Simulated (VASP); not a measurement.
# Li4Rh3 in VASP: further runs

The runs below take Li4Rh3 through relaxation of the atoms, with PBEsol, PBE+D3.

All numbers are computed with VASP 6.6.1; they aren't measurements. Logs are shortened: lines on timing, memory, paths and dates and some standing lists are left out, and cuts for length are marked.

## 1. The undisturbed slab

The cell holds a slab with vacuum, 7 atoms: a = 2.652 Å, b = 2.652 Å, c = 27.980 Å, α = 90.00°, β = 90.00°, γ = 120.00°.

## 2. Relaxation of the atoms, PBEsol (the (0 0 1) slab of LiRh, cut from the database cell, not relaxed)

Contents of INCAR:

```
PREC = Accurate
ENCUT = 520
EDIFF = 1E-7
ISMEAR = 0
SIGMA = 0.05
LREAL = F
LASPH = T
NELM = 80
ALGO = Normal
ISIF = 2
LWAVE = F
LCHARG = F
LDIPOL = T
IDIPOL = 3
DIPOL = 0.5 0.5 0.500
GGA = PS
IBRION = 2
NSW = 40
EDIFFG = -0.01
```

Contents of KPOINTS:

```
Automatic mesh
0
Gamma
  11 11 1
```

Contents of POSCAR:

```
Li4Rh3
1.0
    2.6523004602      0.0000000000      0.0000000000
   -1.3261502301      2.2969595770      0.0000000000
    0.0000000000      0.0000000000     27.9798132300
Li Rh
4 3
Selective dynamics
Direct
    0.0000000000      0.0000000000      0.2680503954  F F F
    0.0000000000      0.0000000000      0.4226834651  F F F
    0.0000000000      0.0000000000      0.5773165349  T T T
    0.0000000000      0.0000000000      0.7319496046  T T T
    0.6666666700      0.3333333400      0.3453669303  F F F
    0.6666666700      0.3333333400      0.5000000000  T T T
    0.6666666700      0.3333333400      0.6546330697  T T T
```

Potentials or basis: VASP PAW PBE potentials, release 64 (Li_sv, Rh_pv).

Command:

```console
$ cat potpaw_PBE.64/Li_sv/POTCAR potpaw_PBE.64/Rh_pv/POTCAR > POTCAR
$ mpirun -np 1 vasp_std > vasp.out
```

OUTCAR:

```text
PREC = Accurate
   ENCUT = 520
   EDIFF = 1E-7
   ISMEAR = 0
   LREAL = F
   LASPH = T
   NELM = 80
   ISIF = 2
   GGA = PS
   IBRION = 2
   NSW = 40
   EDIFFG = -0.01

 ion  position               nearest neighbor table
   1  0.000  0.000  0.268-   5 2.65   5 2.65   5 2.65
   2  0.000  0.000  0.423-   5 2.65   6 2.65   5 2.65   5 2.65   6 2.65   6 2.65
   3  0.000  0.000  0.577-   7 2.65   6 2.65   7 2.65   7 2.65   6 2.65   6 2.65
   4  0.000  0.000  0.732-   7 2.65   7 2.65   7 2.65
   5  0.667  0.333  0.345-   2 2.65   1 2.65   2 2.65   2 2.65   1 2.65   1 2.65
   6  0.667  0.333  0.500-   2 2.65   3 2.65   2 2.65   3 2.65   2 2.65   3 2.65
   7  0.667  0.333  0.655-   3 2.65   4 2.65   3 2.65   3 2.65   4 2.65   4 2.65

  LATTYP: Found a hexagonal cell.
 ALAT       =     2.6523004602
 C/A-ratio  =    10.5492622913

  Lattice vectors:

 A1 = (   2.6523004602,   0.0000000000,   0.0000000000)
 A2 = (  -1.3261502301,   2.2969595770,   0.0000000000)
 A3 = (   0.0000000000,   0.0000000000,  27.9798132300)

Analysis of symmetry for initial positions (statically):
=====================================================================
 Subroutine PRICEL returns:
 Original cell was already a primitive cell.

 Routine SETGRP: Setting up the symmetry group for a
 hexagonal supercell.

 Subroutine GETGRP returns: Found 12 space group operations
 (whereof 12 operations were pure point group operations)
 out of a pool of 24 trial point group operations.

The static configuration has the point symmetry D_3h.

Analysis of symmetry for dynamics (positions and initial velocities):
=====================================================================
 Subroutine PRICEL returns:
 Original cell was already a primitive cell.

 Routine SETGRP: Setting up the symmetry group for a
 hexagonal supercell.

 Subroutine GETGRP returns: Found 12 space group operations
 (whereof 12 operations were pure point group operations)
 out of a pool of 24 trial point group operations.

The dynamic configuration has the point symmetry D_3h.

Analysis of constrained symmetry for selective dynamics:
=====================================================================
 Subroutine PRICEL returns:
 Original cell was already a primitive cell.

 Routine SETGRP: Setting up the symmetry group for a
 hexagonal supercell.

 Subroutine GETGRP returns: Found  6 space group operations
 (whereof  6 operations were pure point group operations)
 out of a pool of 24 trial point group operations.

The constrained configuration has the point symmetry C_3v.

 Subroutine INISYM returns: Found  6 space group operations
 (whereof  6 operations are pure point group operations),
 and found     1 'primitive' translations

----------------------------------------------------------------------------------------

                                     Primitive cell

  volume of cell :     170.4594

  direct lattice vectors                    reciprocal lattice vectors
     2.652300460  0.000000000  0.000000000     0.377031190  0.217679059  0.000000000
    -1.326150230  2.296959577  0.000000000     0.000000000  0.435358119  0.000000000
     0.000000000  0.000000000 27.979813230     0.000000000  0.000000000  0.035740053

  length of vectors
     2.652300460  2.652300460 27.979813230     0.435358119  0.435358119  0.035740053

  position of ions in fractional coordinates (direct lattice)
     0.000000000  0.000000000  0.268050395
     0.000000000  0.000000000  0.422683465
     0.000000000  0.000000000  0.577316535
     0.000000000  0.000000000  0.731949605
     0.666666670  0.333333340  0.345366930
     0.666666670  0.333333340  0.500000000
     0.666666670  0.333333340  0.654633070

  ion indices of the primitive-cell ions
   primitive index   ion index
                 1           1
[... 32 lines left out ...]

 Following reciprocal coordinates:
            Coordinates               Weight
  0.000000  0.000000  0.000000      1.000000
  0.090909  0.000000  0.000000      6.000000
  0.181818 -0.000000  0.000000      6.000000
  0.272727 -0.000000  0.000000      6.000000
  0.363636 -0.000000  0.000000      6.000000
  0.454545 -0.000000  0.000000      6.000000
[... 8 lines left out ...]
  0.272727  0.272727  0.000000      6.000000
  0.363636  0.272727  0.000000      6.000000
   k-points           NKPTS =     16   k-points in BZ     NKDIM =     16   number of bands    NBANDS=     34
   number of dos      NEDOS =    301   number of ions     NIONS =      7
   total plane-waves  NPLWV =  84000
   dimension x,y,z NGX =    20 NGY =   20 NGZ =  210
   dimension x,y,z NGXF=    40 NGYF=   40 NGZF=  420
   ions per type =               4   3
   NGX,Y,Z   is equivalent  to a cutoff of  12.54, 12.54, 12.48 a.u.
   NGXF,Y,Z  is equivalent  to a cutoff of  25.07, 25.07, 24.95 a.u.
 SYSTEM =  unknown system
   PREC   = accura    normal or accurate (medium, high low for compatibility)
   ISTART =      0    job   : 0-new  1-cont  2-samecut
   ICHARG =      2    charge: 1-file 2-atom 10-const
   ISPIN  =      1    spin polarized calculation?
   LNONCOLLINEAR =      F non collinear calculations
   LSORBIT =      F    spin-orbit coupling
   LASPH  =      T    aspherical Exc in radial PAW
   ENCUT  =  520.0 eV  38.22 Ry    6.18 a.u.   4.93  4.93 52.02*2*pi/ulx,y,z
   NELM   =     80;   NELMIN=  2; NELMDL= -5     # of ELM steps
   EDIFF  = 0.1E-06   stopping-criterion for ELM
   LREAL  =      F    real-space projection
   EDIFFG = -.1E-01   stopping-criterion for IOM
   NSW    =     40    number of steps for IOM
   IBRION =      2    ionic relax: 0-MD 1-quasi-New 2-CG
   NFREE  =      1    steps in history (QN), initial steepest desc. (CG)
   ISIF   =      2    stress and relaxation
   ISYM   =      2    0-nonsym 1-usesym 2-fastsym
   POTIM  = 0.5000    time-step for ionic-motion
   TEBEG  =    0.0;   TEEND  =   0.0 temperature during run
   PSTRESS=    0.0 pullay stress
   NELECT =      57.0000    total number of electrons
   NUPDOWN=      -1.0000    fix difference up-down
   EMIN   =  10.00;   EMAX   =-10.00  energy-range for DOS
[... 5 lines left out ...]
     AMIX     =   0.40;   BMIX     =  1.00
     AMIX_MAG =   1.60;   BMIX_MAG =  1.00
  volume/ion in A,a.u.               =      24.35       164.33
  Fermi-wavevector in a.u.,A,eV,Ry     =   1.136300  2.147295 17.567524  1.291177
  Thomas-Fermi vector in A             =   2.273005
   LORBIT       =      0    0 simple, 1 ext, 2 COOP (PROOUT), +10 PAW based schemes
   GGA     = PS    functional components
   LHFCALC =     F    Hartree Fock is set to
   AEXX    =    0.0000 exact exchange contribution
   IVDW    =     0    specifies the selected vdW correction
   LEPSILON=     F    determine dielectric tensor
   LRPA    =     F    only Hartree local field effects (RPA)
 conjugate gradient relaxation of ions
 non-spin polarized calculation
 Gauss-broadening in eV      SIGMA  =   0.05
  energy-cutoff  :      520.00
  volume of cell :      170.46
 maximum number of plane-waves:      4661
 NGX is ok and might be reduce to    20
   NGX =  9   NGY =  9   NGZ =105

--------------------------------------- Ionic step        1  -------------------------------------------

 number of electron      57.0000016 magnetization

 Free energy of the ion-electron system (eV)
  ---------------------------------------------------
  ext. energy  EPLUGINS =         0.00000000
  ---------------------------------------------------
  free energy    TOTEN  =       -32.41879624 eV

  energy without entropy =      -32.41057037  energy(sigma->0) =      -32.41468331

------------------------ aborting loop because EDIFF is reached ----------------------------------------

  FORCE on cell =-STRESS in cart. coord.  units (eV):
  Direction    XX          YY          ZZ          XY          YZ          ZX
  --------------------------------------------------------------------------------------
  -------------------------------------------------------------------------------------
  Total       -0.1350881     -0.1350881     -2.4875725      0.0000000      0.0000000      0.0000000
  in kB       -1.2697168     -1.2697168    -23.3811276      0.0000000      0.0000000      0.0000000
  external PRESSURE =      -8.6401871 kB  Pullay stress =       0.0000000 kB
[... 104 lines left out ...]
  FREE ENERGIE OF THE ION-ELECTRON SYSTEM (eV)
  ---------------------------------------------------
  free  energy   TOTEN  =       -32.4581097141 eV

  energy  without entropy=      -32.4503794854  energy(sigma->0) =      -32.45424460

 vacuum level on the upper side and lower side of the slab       (xc-potential included)        -0.054         0.048

[... ionic steps 4 to 14 ...]

--------------------------------------- Ionic step       15  -------------------------------------------

 number of electron      57.0000025 magnetization

------------------------ aborting loop because EDIFF is reached ----------------------------------------
[... 71 lines left out ...]
  FREE ENERGIE OF THE ION-ELECTRON SYSTEM (eV)
  ---------------------------------------------------
  free  energy   TOTEN  =       -32.4678870626 eV

  energy  without entropy=      -32.4601430713  energy(sigma->0) =      -32.46401507

 dipolmoment           0.000000      0.000000      0.000301 electrons x Angstroem

--------------------------------------- Ionic step       17  -------------------------------------------

 number of electron      57.0000024 magnetization

 dipolmoment           0.000000      0.000000     -0.003585 electrons x Angstroem

 Free energy of the ion-electron system (eV)
  ---------------------------------------------------
  ext. energy  EPLUGINS =         0.00000000
  ---------------------------------------------------
  free energy    TOTEN  =       -32.46795357 eV

  energy without entropy =      -32.46029758  energy(sigma->0) =      -32.46412557

 E-fermi :   1.5619     XC(G=0):  -6.5699

 val. band max:        1.5405386323   @ k =   0.3636  -0.0000   0.0000
 cond. band min:       1.5648868689   @ k =   0.1818  -0.0000   0.0000
 fundamental gap:      0.0243482366
 Fermi energy:         1.5618600759

 k-point     1 :       0.0000    0.0000    0.0000
  band No.  band energies     occupation
      1     -44.2111      2.00000
      2     -44.1755      2.00000
      3     -44.0617      2.00000
      4     -44.0430      2.00000
      5     -44.0430      2.00000
      6     -44.0420      2.00000
[... 581 lines left out ...]
     33       6.3161      0.00000
     34       6.5227      0.00000

------------------------ aborting loop because EDIFF is reached ----------------------------------------

 vacuum level on the upper side and lower side of the slab       (xc-potential included)        -0.059        -0.058

  FORCE on cell =-STRESS in cart. coord.  units (eV):
  Direction    XX          YY          ZZ          XY          YZ          ZX
  --------------------------------------------------------------------------------------
  -------------------------------------------------------------------------------------
  Total        0.3247334      0.3247334     -1.2025353      0.0000000     -0.0000000      0.0000000
  in kB        3.0522263      3.0522263    -11.3028392      0.0000000     -0.0000000      0.0000000
  external PRESSURE =      -1.7327956 kB  Pullay stress =       0.0000000 kB
[... 22 lines left out ...]
  FREE ENERGIE OF THE ION-ELECTRON SYSTEM (eV)
  ---------------------------------------------------
  free  energy   TOTEN  =       -32.4679535686 eV

  energy  without entropy=      -32.4602975763  energy(sigma->0) =      -32.46412557

 reached required accuracy - stopping structural energy minimisation

 vacuum level on the upper side and lower side of the slab         5.382         5.393
```

It took 21 min on 1 thread of Intel Xeon Platinum 8488C (Sapphire Rapids), shared host; peak memory 0.33 GiB.

What came out:

| Quantity | Value |
| --- | --- |
| Free energy | -32.4680 eV |
| Energy gained by relaxing | 7.0 meV/atom |
| Ionic steps | 17 |
| Band gap on the k mesh | none (metal or under the smearing width) |

Step by step:
```tsv
step	energy change (eV)	largest force (eV/Å)	pressure (GPa)
1	0.0000	0.5190	-0.86
2	-0.0216	0.5177	-0.78
3	-0.0393	0.5159	-0.56
4	-0.0393	0.5160	-0.57
5	-0.0409	0.5165	-0.55
6	-0.0436	0.5181	-0.47
7	-0.0437	0.5184	-0.43
8	-0.0448	0.5152	-0.42
9	-0.0452	0.5110	-0.40
10	-0.0459	0.5123	-0.37
11	-0.0470	0.5156	-0.27
12	-0.0475	0.5175	-0.27
13	-0.0485	0.5231	-0.24
14	-0.0489	0.5344	-0.18
15	-0.0490	0.5304	-0.21
16	-0.0491	0.5310	-0.19
17	-0.0492	0.5321	-0.17
```

Final structure:
```
Li Rh
1.0
     2.65230    0.00000    0.00000
    -1.32615    2.29696    0.00000
     0.00000    0.00000   27.97981
Li Rh
4 3
Cartesian
  0.0000 0.0000 7.5000
  0.0000 0.0000 11.8266
  0.0000 0.0000 16.0959
  0.0000 0.0000 20.2671
  1.3261 0.7657 9.6633
  1.3261 0.7657 13.9620
  1.3261 0.7657 18.2736
```

Caveat: the cutoff is under 1.25 times the usual one of these potentials, so pressure, stress and relaxed cells hold a basis-set (Pulay) error; the PAW data sets were made with another functional, which shifts forces and pressure a little.

## 3. Relaxation of the atoms, PBE+D3 (the (0 0 1) slab of LiRh, cut from the database cell, not relaxed)

Contents of INCAR:

```
SYSTEM = Li4Rh3
ALGO = Fast
DIPOL = 0.5 0.5 0.500
EDIFF = 1E-7
EDIFFG = -0.005
ENCUT = 520
GGA = PE
IBRION = 2
IDIPOL = 3
ISIF = 2
ISMEAR = 0
IVDW = 11
LASPH = .True.
LCHARG = .False.
LDIPOL = .True.
LREAL = .False.
LWAVE = .False.
NELM = 60
NSW = 60
PREC = Accurate
SIGMA = 0.05
```

Contents of KPOINTS:

```
k-points
0
Gamma
  11 11 1
  0 0 0
```

POSCAR is that of step 2.

Potentials or basis: VASP PAW PBE potentials, release 64 (Li_sv, Rh_pv).

Command:

```console
$ cat potpaw_PBE.64/Li_sv/POTCAR potpaw_PBE.64/Rh_pv/POTCAR > POTCAR
$ mpirun -np 1 vasp_std > vasp.out
```

Run time: 34 min. Hardware: 1 thread of Intel Xeon Platinum 8488C (Sapphire Rapids), shared host; peak memory 0.35 GiB.

The run converged. Its results:

```
Free energy                : -31.7476 eV
Energy gained by relaxing  : 7.6 meV/atom
Ionic steps                : 18
Band gap on the k mesh     : none (metal or under the smearing width)
Dispersion energy per atom : -0.266 eV
```

The path:
```csv
step,energy change (eV),largest force (eV/Å),pressure (GPa)
1,0.0000,0.4623,-0.66
2,-0.0149,0.4624,-0.59
3,-0.0285,0.4618,-0.38
4,-0.0286,0.4608,-0.40
5,-0.0310,0.4613,-0.36
6,-0.0358,0.4627,-0.26
7,-0.0333,0.4651,-0.02
8,-0.0368,0.4638,-0.18
9,-0.0396,0.4632,-0.15
10,-0.0420,0.4616,-0.07
11,-0.0447,0.4622,-0.01
12,-0.0495,0.4655,0.16
13,-0.0499,0.4667,0.24
14,-0.0523,0.4684,0.26
15,-0.0535,0.4709,0.31
16,-0.0535,0.4708,0.31
17,-0.0535,0.4709,0.30
18,-0.0535,0.4707,0.30
```

Final structure:
```
Li Rh
1.0
     2.65230    0.00000    0.00000
    -1.32615    2.29696    0.00000
     0.00000    0.00000   27.97981
Li Rh
4 3
Direct
  0.00000 0.00000 0.26805
  0.00000 0.00000 0.42268
  0.00000 0.00000 0.57284
  0.00000 0.00000 0.72076
  0.66667 0.33333 0.34537
  0.66667 0.33333 0.49776
  0.66667 0.33333 0.64915
```

Levels at points of the mesh, in eV from the Fermi level:
| k point | band 25 | band 26 | band 27 | band 28 | band 29 | band 30 | band 31 | band 32 |
| --- | --- | --- | --- | --- | --- | --- | --- | --- |
| (0.00, 0.00, 0.00) | -1.92 | -1.92 | -1.43 | -0.54 | 0.11 | 0.23 | 0.23 | 0.25 |

Caveat: the cutoff is under 1.25 times the usual one of these potentials, so pressure, stress and relaxed cells hold a basis-set (Pulay) error.
